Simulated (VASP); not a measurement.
# LuBi2ClO4 in VASP: further runs

The runs below take LuBi2ClO4 through single point, with PBEsol.

All numbers are computed with VASP 6.6.1; they aren't measurements. Logs are shortened: lines on timing, memory, paths and dates and some standing lists are left out, and cuts for length are marked.

## 1. The cell of the first run

It takes space group P4/mmm (No. 123, tetragonal). Conventional cell: a = 3.823 Å, b = 3.823 Å, c = 8.856 Å, α = 90.00°, β = 90.00°, γ = 90.00°. Within 3.1 Å of Lu (site symmetry 4/mmm) lie 8 O at 2.34 Å. Within 2.9 Å of Bi (site symmetry 4mm) lie 4 O at 2.23 Å. Cl (site symmetry 4/mmm) has 8 Bi at 3.33 Å and 8 O at 3.63 Å and 4 Cl at 3.82 Å and 2 Lu at 4.43 Å within 4.5 Å. O (site symmetry 2mm) has 2 Bi at 2.23 Å and 2 Lu at 2.34 Å and 5 O at 2.69 to 2.70 Å within 2.9 Å.

## 2. Single point, PBEsol

File INCAR:

```
PREC     = Accurate       # precision mode
ENCUT    = 520            # plane-wave cutoff, eV
EDIFF    = 1E-6           # SCF threshold, eV
ISMEAR   = 0              # smearing method
SIGMA    = 0.01           # smearing width, eV
LREAL    = F              # projectors in reciprocal space
LASPH    = T              # aspherical terms in the spheres
NELM     = 100            # most SCF steps
ALGO     = Normal         # electronic algorithm
ISIF     = 2              # what is computed and relaxed
LWAVE    = F              # write WAVECAR
LCHARG   = F              # write CHGCAR
GGA      = PS             # functional
NBANDS   = 53             # bands
```

File KPOINTS:

```
Automatic mesh
0
Gamma
  6 6 2
```

File POSCAR:

```
LuBi2ClO4
1.0
    3.8232000000      0.0000000000      0.0000000000
    0.0000000000      3.8232000000      0.0000000000
    0.0000000000      0.0000000000      8.8560000000
Lu Bi Cl O
1 2 1 4
Direct
    0.0000000000      0.0000000000      0.0000000000
    0.5000000000      0.5000000000      0.7193000000
    0.5000000000      0.5000000000      0.2807000000
    0.0000000000      0.0000000000      0.5000000000
    0.5000000000      0.0000000000      0.8480000000
    0.0000000000      0.5000000000      0.8480000000
    0.5000000000      0.0000000000      0.1520000000
    0.0000000000      0.5000000000      0.1520000000
```

Potentials or basis: VASP PAW PBE potentials, release 64 (Lu, Bi_d, Cl, O).

Started as:

```bash
$ cat potpaw_PBE.64/Lu/POTCAR potpaw_PBE.64/Bi_d/POTCAR potpaw_PBE.64/Cl/POTCAR potpaw_PBE.64/O/POTCAR > POTCAR
$ mpirun -np 1 vasp_std > vasp.out
```

OUTCAR:

```text
PREC = Accurate
   ENCUT = 520
   EDIFF = 1E-6
   ISMEAR = 0
   LREAL = F
   LASPH = T
   NELM = 100
   ISIF = 2
   GGA = PS

 ion  position               nearest neighbor table
   1  0.000  0.000  0.000-   5 2.34   6 2.34   7 2.34   8 2.34   6 2.34   8 2.34   5 2.34   7 2.34
                             2 3.67   3 3.67   2 3.67   3 3.67   2 3.67   3 3.67   2 3.67   3 3.67
   2  0.500  0.500  0.719-   5 2.23   6 2.23   5 2.23   6 2.23   1 3.67   1 3.67   1 3.67   1 3.67
                             3 3.88
   3  0.500  0.500  0.281-   7 2.23   8 2.23   7 2.23   8 2.23   1 3.67   1 3.67   1 3.67   1 3.67
                             2 3.88
   4  0.000  0.000  0.500-
   5  0.500  0.000  0.848-   2 2.23   2 2.23   1 2.34   1 2.34
   6  0.000  0.500  0.848-   2 2.23   2 2.23   1 2.34   1 2.34
   7  0.500  0.000  0.152-   3 2.23   3 2.23   1 2.34   1 2.34
   8  0.000  0.500  0.152-   3 2.23   3 2.23   1 2.34   1 2.34

  LATTYP: Found a simple tetragonal cell.
 ALAT       =     3.8232000000
 C/A-ratio  =     2.3163841808

  Lattice vectors:

 A1 = (   3.8232000000,   0.0000000000,   0.0000000000)
 A2 = (   0.0000000000,   3.8232000000,   0.0000000000)
 A3 = (   0.0000000000,   0.0000000000,   8.8560000000)

Analysis of symmetry for initial positions (statically):
=====================================================================
 Subroutine PRICEL returns:
 Original cell was already a primitive cell.

 Routine SETGRP: Setting up the symmetry group for a
 simple tetragonal supercell.

 Subroutine GETGRP returns: Found 16 space group operations
 (whereof 16 operations were pure point group operations)
 out of a pool of 16 trial point group operations.

The static configuration has the point symmetry D_4h.

Analysis of symmetry for dynamics (positions and initial velocities):
=====================================================================
 Subroutine PRICEL returns:
 Original cell was already a primitive cell.

 Routine SETGRP: Setting up the symmetry group for a
 simple tetragonal supercell.

 Subroutine GETGRP returns: Found 16 space group operations
 (whereof 16 operations were pure point group operations)
 out of a pool of 16 trial point group operations.

The dynamic configuration has the point symmetry D_4h.

 Subroutine INISYM returns: Found 16 space group operations
 (whereof 16 operations are pure point group operations),
 and found     1 'primitive' translations

----------------------------------------------------------------------------------------

                                     Primitive cell

[... 104 lines left out ...]
   ISYM   =      2    0-nonsym 1-usesym 2-fastsym
   POTIM  = 0.5000    time-step for ionic-motion
   TEBEG  =    0.0;   TEEND  =   0.0 temperature during run
   PSTRESS=    0.0 pullay stress
   NELECT =      86.0000    total number of electrons
   NUPDOWN=      -1.0000    fix difference up-down
   EMIN   =  10.00;   EMAX   =-10.00  energy-range for DOS
   EFERMI =   0.00;   METHOD = LEGACY
   ISMEAR =     0;   SIGMA  =   0.01  broadening in eV -4-tet -1-fermi 0-gaus
   EFERMI_NEDOS =   21; number of points for ismear=-14 and -15
   IALGO  =     38    algorithm
   IMIX   =      4    mixing-type and parameters
     AMIX     =   0.40;   BMIX     =  1.00
     AMIX_MAG =   1.60;   BMIX_MAG =  1.00
  volume/ion in A,a.u.               =      16.18       109.19
  Fermi-wavevector in a.u.,A,eV,Ry     =   1.428490  2.699454 27.763813  2.040583
  Thomas-Fermi vector in A             =   2.548546
   LORBIT       =      0    0 simple, 1 ext, 2 COOP (PROOUT), +10 PAW based schemes
   GGA     = PS    functional components
   LHFCALC =     F    Hartree Fock is set to
   AEXX    =    0.0000 exact exchange contribution
   IVDW    =     0    specifies the selected vdW correction
   LEPSILON=     F    determine dielectric tensor
   LRPA    =     F    only Hartree local field effects (RPA)
 non-spin polarized calculation
 Gauss-broadening in eV      SIGMA  =   0.01
  energy-cutoff  :      520.00
  volume of cell :      129.45
 maximum number of plane-waves:      3504
   NGX = 15   NGY = 15   NGZ = 33

 number of electron      85.9999988 magnetization

 Free energy of the ion-electron system (eV)
  ---------------------------------------------------
  ext. energy  EPLUGINS =         0.00000000
  ---------------------------------------------------
  free energy    TOTEN  =       -52.86188257 eV

  energy without entropy =      -52.86188257  energy(sigma->0) =      -52.86188257

 E-fermi :   4.7212     XC(G=0): -10.9474

 val. band max:        4.6485110761   @ k =   0.5000   0.5000   0.0000
 cond. band min:       5.7419118731   @ k =   0.0000   0.0000   0.0000
 fundamental gap:      1.0934007970
 Fermi energy:         4.7211663080

 k-point     1 :       0.0000    0.0000    0.0000
  band No.  band energies     occupation
      1     -49.0816      2.00000
      2     -19.9929      2.00000
      3     -19.8164      2.00000
      4     -19.8164      2.00000
      5     -17.6120      2.00000
      6     -17.6066      2.00000
[... 1109 lines left out ...]
     52      12.5192      0.00000
     53      13.1858      0.00000

------------------------ aborting loop because EDIFF is reached ----------------------------------------

  FORCE on cell =-STRESS in cart. coord.  units (eV):
  Direction    XX          YY          ZZ          XY          YZ          ZX
  --------------------------------------------------------------------------------------
  -------------------------------------------------------------------------------------
  Total       -0.4242006     -0.4242006     -0.7886046      0.0000000      0.0000000      0.0000000
  in kB       -5.2503739     -5.2503739     -9.7606389      0.0000000      0.0000000      0.0000000
  external PRESSURE =      -6.7537955 kB  Pullay stress =       0.0000000 kB

 VOLUME and BASIS-vectors are now :
 -----------------------------------------------------------------------------
  energy-cutoff  :      520.00
  volume of cell :      129.45
      direct lattice vectors                 reciprocal lattice vectors
     3.823200000  0.000000000  0.000000000     0.261560996  0.000000000  0.000000000
     0.000000000  3.823200000  0.000000000     0.000000000  0.261560996  0.000000000
     0.000000000  0.000000000  8.856000000     0.000000000  0.000000000  0.112917796

 POSITION                                       TOTAL-FORCE (eV/Angst)
 -----------------------------------------------------------------------------------
      0.00000      0.00000      0.00000        -0.000000     -0.000000     -0.000000
      1.91160      1.91160      6.37012         0.000000     -0.000000      0.120578
      1.91160      1.91160      2.48588        -0.000000      0.000000     -0.120578
      0.00000      0.00000      4.42800        -0.000000     -0.000000     -0.000000
      1.91160      0.00000      7.50989        -0.000000     -0.000000     -0.007042
      0.00000      1.91160      7.50989        -0.000000      0.000000     -0.007042
      1.91160      0.00000      1.34611        -0.000000      0.000000      0.007042
      0.00000      1.91160      1.34611         0.000000     -0.000000      0.007042
 -----------------------------------------------------------------------------------
    total drift:                                0.000000      0.000000      0.000000

  FREE ENERGIE OF THE ION-ELECTRON SYSTEM (eV)
  ---------------------------------------------------
  free  energy   TOTEN  =       -52.8618825691 eV

  energy  without entropy=      -52.8618825691  energy(sigma->0) =      -52.86188257
```

Wall time 3.9 min (1 thread of Intel Xeon 8259CL, shared host); peak memory 0.31 GiB.

Results:

```yaml
Free_energy: -52.8619 eV
Pressure: -0.7 GPa
Largest_force: 0.121 eV/Å
Band_gap_on_the_k_mesh: 1.09 eV (least direct gap 1.48 eV)
```

Forces on the atoms (eV/Å):
```
Lu   0.000  0.000  0.000
Bi   0.000  0.000  0.121
Bi   0.000  0.000 -0.121
Cl   0.000  0.000  0.000
O    0.000  0.000 -0.007
O    0.000  0.000 -0.007
O    0.000  0.000  0.007
O    0.000  0.000  0.007
```

Stress tensor (GPa, compression positive):
```
-0.53  0.00  0.00
 0.00 -0.53  0.00
 0.00  0.00 -0.98
```

Levels at points of the mesh, in eV from the valence-band top:
```csv
k point,band 39,band 40,band 41,band 42,band 43,band 44,band 45,band 46,band 47,band 48
"(0.00, 0.00, 0.00)",-1.45,-0.80,-0.79,-0.79,-0.38,1.09,3.83,5.30,5.30,5.34
"(0.50, 0.00, 0.00)",-1.48,-1.43,-1.33,-0.59,-0.59,2.76,4.68,4.83,5.38,5.52
"(0.50, 0.50, 0.00)",-1.88,-1.05,-0.99,-0.84,0.00,3.66,3.66,3.68,4.78,4.78
"(0.00, 0.00, 0.50)",-1.42,-0.81,-0.79,-0.79,-0.78,1.64,3.22,5.35,5.35,5.58
"(0.50, 0.00, 0.50)",-1.84,-1.47,-1.47,-1.11,-0.28,3.55,4.50,4.87,5.29,5.37
"(0.50, 0.50, 0.50)",-2.11,-1.05,-0.99,-0.84,0.00,3.42,3.42,4.92,4.92,4.97
```

Caveat: the PAW data sets were made with another functional, which shifts forces and pressure a little; spin-orbit coupling is left out, which moves the levels of the heavy elements. A k mesh can miss the band edges.

## 3. Single point, PBEsol

File INCAR:

```
ALGO = Normal
EDIFF = 1E-7
ENCUT = 520
GGA = PS
ISIF = 2
ISMEAR = 0
LASPH = T
LCHARG = F
LREAL = F
LWAVE = F
NBANDS = 53
NELM = 80
PREC = Accurate
SIGMA = 0.01
```

File KPOINTS:

```
k-points
0
Gamma
  6 6 2
```

Changes to POSCAR since step 2:

```diff
@@ -9,3 +9,3 @@
     0.0000000000      0.0000000000      0.0000000000
-    0.5000000000      0.5000000000      0.7193000000
+    0.5000000000      0.5000000000      0.7226875339
     0.5000000000      0.5000000000      0.2807000000
```

Potentials or basis: VASP PAW PBE potentials, release 64 (Lu, Bi_d, Cl, O).

Started as:

```bash
$ cat potpaw_PBE.64/Lu/POTCAR potpaw_PBE.64/Bi_d/POTCAR potpaw_PBE.64/Cl/POTCAR potpaw_PBE.64/O/POTCAR > POTCAR
$ mpirun -np 1 vasp_std > vasp.out
```

Wall time 3.8 min (1 thread of Intel Xeon 8259CL, shared host); peak memory 0.31 GiB.

It converged, with:

| Quantity | Value |
| --- | --- |
| Free energy | -52.8571 eV |
| Pressure | -0.1 GPa |
| Largest force | 0.439 eV/Å |
| Band gap on the k mesh | 1.15 eV (least direct gap 1.50 eV) |

Forces in eV/Å, atoms in the order of the input:
```
Lu   0.000  0.000  0.148
Bi   0.000  0.000 -0.439
Bi   0.000  0.000 -0.045
Cl   0.000  0.000  0.000
O    0.000  0.000  0.203
O    0.000  0.000  0.203
O    0.000  0.000 -0.035
O    0.000  0.000 -0.035
```

Stress tensor (GPa, compression positive):
```
-0.07  0.00  0.00
 0.00 -0.07  0.00
 0.00  0.00 -0.24
```

Levels at points of the mesh, in eV from the valence-band top:
```csv
k point,band 41,band 42,band 43,band 44,band 45,band 46
"(0.00, 0.00, 0.00)",-0.79,-0.79,-0.36,1.15,3.84,5.35
"(0.50, 0.00, 0.00)",-1.30,-0.54,-0.52,2.88,4.73,4.93
"(0.50, 0.50, 0.00)",-1.03,-0.84,0.00,3.76,3.76,3.78
"(0.00, 0.00, 0.50)",-0.79,-0.79,-0.72,1.68,3.23,5.46
"(0.50, 0.00, 0.50)",-1.47,-1.07,-0.21,3.66,4.60,4.95
"(0.50, 0.50, 0.50)",-1.03,-0.84,0.00,3.52,3.52,5.00
```

Caveat: the PAW data sets were made with another functional, which shifts forces and pressure a little; spin-orbit coupling is left out, which moves the levels of the heavy elements. A k mesh can miss the band edges.
